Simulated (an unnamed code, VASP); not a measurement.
**Cross-check of Cr2CuO4 between VASP and the unnamed code**

One calculation is typed for both programs; each brings its own data sets and cutoff. How far apart do they land?

Method: plane waves, with VASP 6.6.1 beside it; single point at PBE, DFT+U, in the unnamed code.

## 1. The structure

Symmetry: I4_1/amd, No. 141, tetragonal system. Conventional cell: a = 6.029 Å, b = 6.029 Å, c = 7.780 Å, α = 90.00°, β = 90.00°, γ = 90.00°. Cr has 6 O at 1.99 Å nearest. Cu has 4 O at 1.96 Å nearest. O has 1 Cu at 1.96 Å and 3 Cr at 1.99 Å nearest. Farther neighbours and most contacts between anions are not listed.

As a file:

```xyz
14
Lattice="-3.0143 3.0143 3.8902 3.0143 -3.0143 3.8902 3.0143 3.0143 -3.8902" Properties=species:S:1:pos:R:3 pbc="T T T"
Cr    0.0000    4.5215    0.9725
Cr    1.5072    3.0143    2.9176
Cr    0.0000    1.5072    0.9725
Cr   -1.5072    3.0143    2.9176
Cu    0.0000    0.0000    3.8902
Cu    3.0143    0.0000    1.9451
O     0.0000    1.7178    2.9467
O     1.2966    0.0000    1.0016
O     3.0143    1.2966   -0.9434
O     4.7321    0.0000    1.0016
O     3.0143   -1.7178    2.8885
O     1.2966    3.0143    0.9434
O     3.0143    1.7178    2.8885
O     1.7178    0.0000    4.8336
```

## 2. VASP: single point, PBE, DFT+U

With cell and atoms fixed, the geometry can't cause a difference; cores, projectors, grids and the points listed under the comparison can.

Lines of VASP's logs that name or quote its potential files are left out.

File INCAR:

```
SYSTEM = Cr2CuO4
PREC = Normal
ENCUT = 480
EDIFF = 1E-06
NELM = 150
ISMEAR = -1
SIGMA = 0.1
LREAL = .FALSE.
ALGO = Normal
GGA = PE
NBANDS = 81
ISPIN = 2
MAGMOM = 3 -3 3 -3 1 -1 0 0 0 0 0 0 0 0
LDAU = .TRUE.
LDAUTYPE = 2
LDAUL = 2 2 -1
LDAUU = 3.5 6 0
LDAUJ = 0 0 0
LDAUPRINT = 1
LASPH = .TRUE.
LMAXMIX = 4
LORBIT = 11
LWAVE = .FALSE.
LCHARG = .TRUE.
KPAR = 4
AMIX = 0.2
BMIX = 1E-04
AMIX_MAG = 0.8
BMIX_MAG = 1E-04
```

File POSCAR:

```
Cr2CuO4
1.0
   -3.0143500000      3.0143500000      3.8901500000
    3.0143500000     -3.0143500000      3.8901500000
    3.0143500000      3.0143500000     -3.8901500000
Cr Cu O
4 2 8
Direct
    0.8750000000      0.1250000000      0.7500000000
    0.8750000000      0.6250000000      0.7500000000
    0.3750000000      0.1250000000      0.2500000000
    0.8750000000      0.1250000000      0.2500000000
    0.5000000000      0.5000000000      0.0000000000
    0.2500000000      0.7500000000      0.5000000000
    0.6636700000      0.3787400000      0.2849300000
    0.1287400000      0.3438100000      0.2150700000
    0.0938100000      0.3787400000      0.7150700000
    0.1287400000      0.9136700000      0.7849300000
    0.0863300000      0.8712600000      0.2150700000
    0.6212600000      0.3363300000      0.7150700000
    0.6561900000      0.8712600000      0.7849300000
    0.6212600000      0.9061900000      0.2849300000
```

File KPOINTS:

```
Automatic mesh
0
Gamma
6 6 6
0 0 0
```

Potentials, in the order of the species: Cr_pv, Cu and O (PBE family, release 64).

Launch:

```console
> mpirun -np 4 vasp_std
```

Numbers of over 12 decimals in the logs are rounded to 6 here.

Log:

```text
[banner, memory and clock lines left out]
running    4 mpi-ranks, on    1 nodes
 distrk:  each k-point on    1 cores,    4 groups
 distr:  one band on    1 cores,    1 groups

 POSCAR found type information on POSCAR CrCuO
 POSCAR found :  3 types and      14 ions
 LDA part: xc-table for (Slater+PW92), standard interpolation
 POSCAR, INCAR and KPOINTS ok, starting setup
 FFT: planning ... GRIDC
 FFT: planning ... GRID_SOFT
 FFT: planning ... GRID
 WAVECAR not read
 entering main loop
       N       E                     dE             d eps       ncg     rms          rms(c)
DAV:   1     0.168417735203E+04    0.16842E+04   -0.56016E+04  9832   0.182E+03
DAV:   2     0.191599143544E+03   -0.14926E+04   -0.13724E+04  9936   0.539E+02
DAV:   3    -0.884352045610E+02   -0.28003E+03   -0.25475E+03 10202   0.228E+02
DAV:   4    -0.113166201914E+03   -0.24731E+02   -0.24138E+02 11917   0.714E+01
DAV:   5    -0.114330130587E+03   -0.11639E+01   -0.11607E+01 13295   0.166E+01    0.488E+01
DAV:   6    -0.961397334456E+02    0.18190E+02   -0.47896E+01 13376   0.457E+01    0.308E+01
DAV:   7    -0.949690076803E+02    0.11707E+01   -0.21660E+01 14324   0.581E+01    0.213E+01
DAV:   8    -0.953065603179E+02   -0.33755E+00   -0.63791E+00 14254   0.170E+01    0.172E+01
DAV:   9    -0.960497430451E+02   -0.74318E+00   -0.26069E+00 14173   0.181E+01    0.112E+01
DAV:  10    -0.957755822969E+02    0.27416E+00   -0.86663E-01 15215   0.291E+01    0.493E+00
DAV:  11    -0.959683305421E+02   -0.19275E+00   -0.12874E+00 14655   0.187E+01    0.223E+00
DAV:  12    -0.959532514631E+02    0.15079E-01   -0.29279E-01 14623   0.813E+00    0.100E+00
DAV:  13    -0.959553929810E+02   -0.21415E-02   -0.90522E-02 15504   0.315E+00    0.605E-01
DAV:  14    -0.959614082807E+02   -0.60153E-02   -0.12704E-02 14134   0.561E-01    0.462E-01
DAV:  15    -0.959632548644E+02   -0.18466E-02   -0.24280E-03 14176   0.127E+00    0.223E-01
DAV:  16    -0.959648785334E+02   -0.16237E-02   -0.36161E-03 15272   0.141E+00    0.816E-02
DAV:  17    -0.959652358150E+02   -0.35728E-03   -0.18477E-03 14096   0.200E-01    0.612E-02
DAV:  18    -0.959652992189E+02   -0.63404E-04   -0.14989E-04 15680   0.136E-01    0.417E-02
DAV:  19    -0.959653000393E+02   -0.82042E-06   -0.15862E-04 14632   0.328E-01    0.277E-02
DAV:  20    -0.959653128056E+02   -0.12766E-04   -0.90108E-05 14144   0.787E-02    0.156E-02
DAV:  21    -0.959653112288E+02    0.15768E-05   -0.52753E-06 10800   0.337E-02    0.844E-03
DAV:  22    -0.959653142482E+02   -0.30194E-05   -0.10000E-05 11392   0.280E-02    0.717E-03
DAV:  23    -0.959653143799E+02   -0.13167E-06   -0.11752E-06  7280   0.932E-03
   1 F= -.95965314E+02 E0= -.95964304E+02  d E =-.202031E-02  mag=    -0.0000
```

Hardware: 4 MPI ranks of Intel Xeon 6975P-C (Granite Rapids), shared host.

Parts of OUTCAR (step 2):

```text
ion  position               nearest neighbor table
   1  0.875  0.125  0.750-   9 1.99  13 1.99   8 1.99  14 1.99  10 1.99  12 1.99   2 2.89   4 2.89
                             4 2.89   2 2.89   3 3.01   3 3.01
   2  0.875  0.625  0.750-  10 1.99  12 1.99   7 1.99  11 1.99   9 1.99  13 1.99   1 2.89   3 2.89
                             1 2.89   3 2.89   4 3.01   4 3.01
   3  0.375  0.125  0.250-   7 1.99  11 1.99  10 1.99   8 1.99  12 1.99  14 1.99   2 2.89   4 2.89
                             4 2.89   2 2.89   1 3.01   1 3.01
   4  0.875  0.125  0.250-   8 1.99  14 1.99  13 1.99   9 1.99   7 1.99  11 1.99   1 2.89   3 2.89
                             1 2.89   3 2.89   2 3.01   2 3.01
   5  0.500  0.500  0.000-   7 1.96   9 1.96  12 1.96  14 1.96
   6  0.250  0.750  0.500-   8 1.96  10 1.96  11 1.96  13 1.96
   7  0.664  0.379  0.285-   5 1.96   3 1.99   4 1.99   2 1.99
   8  0.129  0.344  0.215-   6 1.96   4 1.99   1 1.99   3 1.99
   9  0.094  0.379  0.715-   5 1.96   1 1.99   4 1.99   2 1.99
  10  0.129  0.914  0.785-   6 1.96   2 1.99   3 1.99   1 1.99
  11  0.086  0.871  0.215-   6 1.96   3 1.99   4 1.99   2 1.99
  12  0.621  0.336  0.715-   5 1.96   2 1.99   3 1.99   1 1.99
  13  0.656  0.871  0.785-   6 1.96   1 1.99   4 1.99   2 1.99
  14  0.621  0.906  0.285-   5 1.96   4 1.99   1 1.99   3 1.99

  LATTYP: Found a body centered tetragonal cell.
 ALAT       =     6.0287000000
 C/A-ratio  =     1.2905435666

 Subroutine GETGRP returns: Found 16 space group operations
 (whereof  8 operations were pure point group operations)

The static configuration has the point symmetry D_2d.
 The point group associated with its full space group is D_4h.

 Found     30 irreducible k-points:

   k-points           NKPTS =     30   k-points in BZ     NKDIM =     30   number of bands    NBANDS=     81

   dimension x,y,z NGX =    32 NGY =   32 NGZ =   32
   dimension x,y,z NGXF=    64 NGYF=   64 NGZF=   64

   ENCUT  =  480.0 eV  35.28 Ry    5.94 a.u.  10.31 10.31 10.31*2*pi/ulx,y,z

   NELECT =     118.0000    total number of electrons

 k-points in reciprocal lattice and weights: Automatic mesh
   0.00000000  0.00000000  0.00000000       0.005
   0.16666667  0.00000000  0.00000000       0.037
   0.33333333  0.00000000 -0.00000000       0.037
   0.50000000  0.00000000  0.00000000       0.019
   0.16666667  0.16666667  0.00000000       0.037
   0.33333333  0.16666667  0.00000000       0.074
   0.50000000  0.16666667 -0.00000000       0.074
  -0.33333333  0.16666667  0.00000000       0.074
  -0.16666667  0.16666667  0.00000000       0.019
[...]
-0.33333333 -0.33333333  0.33333333       0.009
   0.50000000  0.50000000  0.50000000       0.005

atom =   1  type =  1  l = 2

 onsite density matrix

spin component  1

  0.3048  0.0000 -0.0000 -0.0314 -0.0000
  0.0000  0.9315  0.0688 -0.0000  0.0006
 -0.0000  0.0688  0.3301  0.0000 -0.0304
 -0.0314 -0.0000  0.0000  0.9396 -0.0000
 -0.0000  0.0006 -0.0304 -0.0000  0.9460

spin component  2

  0.2320 -0.0000  0.0000  0.0097 -0.0000
 -0.0000  0.0572 -0.0196  0.0000 -0.0018
  0.0000 -0.0196  0.2275  0.0000  0.0116
  0.0097  0.0000  0.0000  0.0535 -0.0000
 -0.0000 -0.0018  0.0116 -0.0000  0.0513

 occupancies and eigenvectors

  o =  0.0505  v =  0.0000  0.0000  0.0000  0.0000  0.0000  0.0000  0.1227 -0.0513  0.0000  0.9911      0.0000  0.0000  0.0000  0.0000  0.0000  0.0000  0.0000  0.0000  0.0000  0.0000
  o =  0.0529  v =  0.0000  0.0000  0.0000  0.0000  0.0000  0.0540  0.0000 -0.0000 -0.9985  0.0000      0.0000  0.0000  0.0000  0.0000  0.0000  0.0000  0.0000  0.0000  0.0000  0.0000
  o =  0.0550  v =  0.0000  0.0000  0.0000  0.0000  0.0000  0.0000 -0.9860 -0.1198  0.0000  0.1159      0.0000  0.0000  0.0000  0.0000  0.0000  0.0000  0.0000  0.0000  0.0000  0.0000
  o =  0.2305  v =  0.0000  0.0000  0.0000  0.0000  0.0000  0.0000  0.1128 -0.9915  0.0000 -0.0653      0.0000  0.0000  0.0000  0.0000  0.0000  0.0000  0.0000  0.0000  0.0000  0.0000
[...]
o =  1.0024  v =  0.0000  0.0000  0.0000  0.0000  0.0000  0.0000  0.0000 -0.0145  0.0000 -0.9999      0.0000  0.0000  0.0000  0.0000  0.0000  0.0000  0.0000  0.0000  0.0000  0.0000

 average (electrostatic) potential at core
       1 -70.4193       2 -70.4193       3 -70.4193       4 -70.4193       5 -65.2787
       6 -65.2787       7 -69.2037       8 -69.2037       9 -69.2037      10 -69.2037
      11 -69.1529      12 -69.1529      13 -69.1529      14 -69.1529

 E-fermi :   5.8613

 spin component 1
 k-point     1 :       0.0000    0.0000    0.0000
  band No.  band energies     occupation
    ...
     55       4.4642      1.00000
     56       4.4904      1.00000
     57       4.5852      1.00000
     58       4.6161      1.00000
     59       4.6385      1.00000
     60       6.6410      0.00041
     61       9.1373      0.00000
     62       9.2364      0.00000
     63       9.2892      0.00000
     64       9.2941      0.00000
    ...

 k-point     2 :       0.1667    0.0000    0.0000
  band No.  band energies     occupation
    ...
     55       4.3921      1.00000
     56       4.4157      1.00000
     57       4.5694      1.00000
     58       4.6928      0.99999
     59       4.8018      0.99997
     60       6.6502      0.00037
     61       9.1015      0.00000
     62       9.1708      0.00000
     63       9.2638      0.00000
     64       9.4012      0.00000
    ...

 k-point     3 :       0.3333    0.0000   -0.0000
  band No.  band energies     occupation
    ...
     55       4.4170      1.00000
     56       4.5742      1.00000
     57       4.6432      0.99999
     58       4.8276      0.99997
     59       4.8793      0.99995
     60       6.6765      0.00029
     61       8.9484      0.00000
     62       9.1472      0.00000
     63       9.2200      0.00000
     64       9.3507      0.00000
    ...

 k-point     4 :       0.5000    0.0000    0.0000
  band No.  band energies     occupation
    ...
     55       4.4993      1.00000
     56       4.5713      1.00000
     57       4.7365      0.99999
     58       4.8785      0.99995
     59       4.8875      0.99994
     60       6.6922      0.00025
     61       8.8719      0.00000
     62       9.1514      0.00000
     63       9.2381      0.00000
     64       9.2513      0.00000
    ...

 k-point     5 :       0.1667    0.1667    0.0000
  band No.  band energies     occupation
    ...
     55       4.3904      1.00000
     56       4.5044      1.00000
     57       4.6605      0.99999
     58       4.7751      0.99998
     59       4.9546      0.99988
     60       6.6455      0.00039
     61       9.0285      0.00000
     62       9.1760      0.00000
     63       9.2169      0.00000
     64       9.4410      0.00000
    ...

 k-point     6 :       0.3333    0.1667    0.0000
  band No.  band energies     occupation
    ...
     55       4.5271      1.00000
     56       4.5988      1.00000
     57       4.6938      0.99999
     58       4.8479      0.99996
     59       5.0057      0.99981
     60       6.6736      0.00030
     61       8.9277      0.00000
     62       9.0855      0.00000
     63       9.1737      0.00000
     64       9.3213      0.00000
    ...

  Total        8.2941457      8.2941457      7.9781327      0.0000000      0.0000000      0.0000000
  in kB       93.9871646     93.9871646     90.4061856      0.0000000      0.0000000      0.0000000
  external PRESSURE =      92.7935050 kB  Pullay stress =       0.0000000 kB

  energy-cutoff  :      480.00
  volume of cell :      141.39
      direct lattice vectors                 reciprocal lattice vectors
    -3.014350000  3.014350000  3.890150000     0.000000000  0.165873240  0.128529748
     3.014350000 -3.014350000  3.890150000     0.165873240  0.000000000  0.128529748
     3.014350000  3.014350000 -3.890150000     0.165873240  0.165873240  0.000000000

 POSITION                                       TOTAL-FORCE (eV/Angst)
 -----------------------------------------------------------------------------------
      0.00000      4.52152      0.97254         0.000000      0.035952     -0.076386
      1.50717      3.01435      2.91761        -0.035952     -0.000000     -0.076386
      0.00000      1.50717      0.97254         0.000000     -0.035952     -0.076386
     -1.50717      3.01435      2.91761         0.035952     -0.000000     -0.076386
      0.00000      0.00000      3.89015         0.000000     -0.000000     -0.074958
      3.01435      0.00000      1.94508         0.000000     -0.000000     -0.074958
      0.00000      1.71776      2.94671         0.000000     -0.445981      0.424803
      1.29659      0.00000      1.00164         0.445981     -0.000000      0.424803
      3.01435      1.29659     -0.94344         0.000000      0.445981      0.424803
      4.73211      0.00000      1.00164        -0.445981     -0.000000      0.424803
      3.01435     -1.71776      2.88851         0.000000      0.389264     -0.310938
      1.29659      3.01435      0.94344         0.389264     -0.000000     -0.310938
      3.01435      1.71776      2.88851        -0.000000     -0.389264     -0.310938
      1.71776      0.00000      4.83359        -0.389264     -0.000000     -0.310938
 -----------------------------------------------------------------------------------
    total drift:                                0.000001      0.000001      0.000469

  FREE ENERGIE OF THE ION-ELECTRON SYSTEM (eV)
  ---------------------------------------------------
  free  energy   TOTEN  =       -95.9653143799 eV

  energy  without entropy=      -95.9632940653  energy(sigma->0) =      -95.96430422

 total charge
# of ion       s       p       d       tot
------------------------------------------
    1        0.312   6.371   4.041  10.724
    2        0.312   6.371   4.041  10.724
    3        0.312   6.371   4.041  10.724
    4        0.312   6.371   4.041  10.724
    5        0.349   0.388   9.104   9.841
    6        0.349   0.388   9.104   9.841
    7        1.559   3.513   0.000   5.072
    8        1.559   3.513   0.000   5.072
    9        1.559   3.513   0.000   5.072
   10        1.559   3.513   0.000   5.072
   11        1.558   3.515   0.000   5.074
   12        1.558   3.515   0.000   5.074
   13        1.558   3.515   0.000   5.074
   14        1.558   3.515   0.000   5.074
--------------------------------------------------
tot         14.416  54.372  34.372 103.160

 magnetization (x)
# of ion       s       p       d       tot
------------------------------------------
    1        0.022   0.030   2.825   2.877
    2       -0.022  -0.030  -2.825  -2.877
    3        0.022   0.030   2.825   2.877
    4       -0.022  -0.030  -2.825  -2.877
    5        0.001   0.011   0.735   0.747
    6       -0.001  -0.011  -0.735  -0.747
    7        0.004   0.045   0.000   0.049
    8       -0.004  -0.045   0.000  -0.049
    9        0.004   0.045   0.000   0.049
   10       -0.004  -0.045   0.000  -0.049
   11       -0.002  -0.026   0.000  -0.028
   12        0.002   0.026   0.000   0.028
   13       -0.002  -0.026   0.000  -0.028
   14        0.002   0.026   0.000   0.028
--------------------------------------------------
tot          0.000   0.000  -0.000  -0.000

[... 6 further parts left out ...]
```

The run ends at a pressure of 9.28 GPa, with forces up to 0.62 eV/Å.

(Part 1 of 2 ends here.)

[Lines on the potential files, build, host, timing and source positions are cut from VASP's logs without a mark.]

[Logs are printed without paths, hosts, clocks, repeated set-up lines and the standing remarks that a program may print on its own settings, such as how far it seeks lower states.]

[Hosts, paths, dates, database ids (printed as entryN), source tags and the programs' standing remarks are cut or masked in the printed files.]
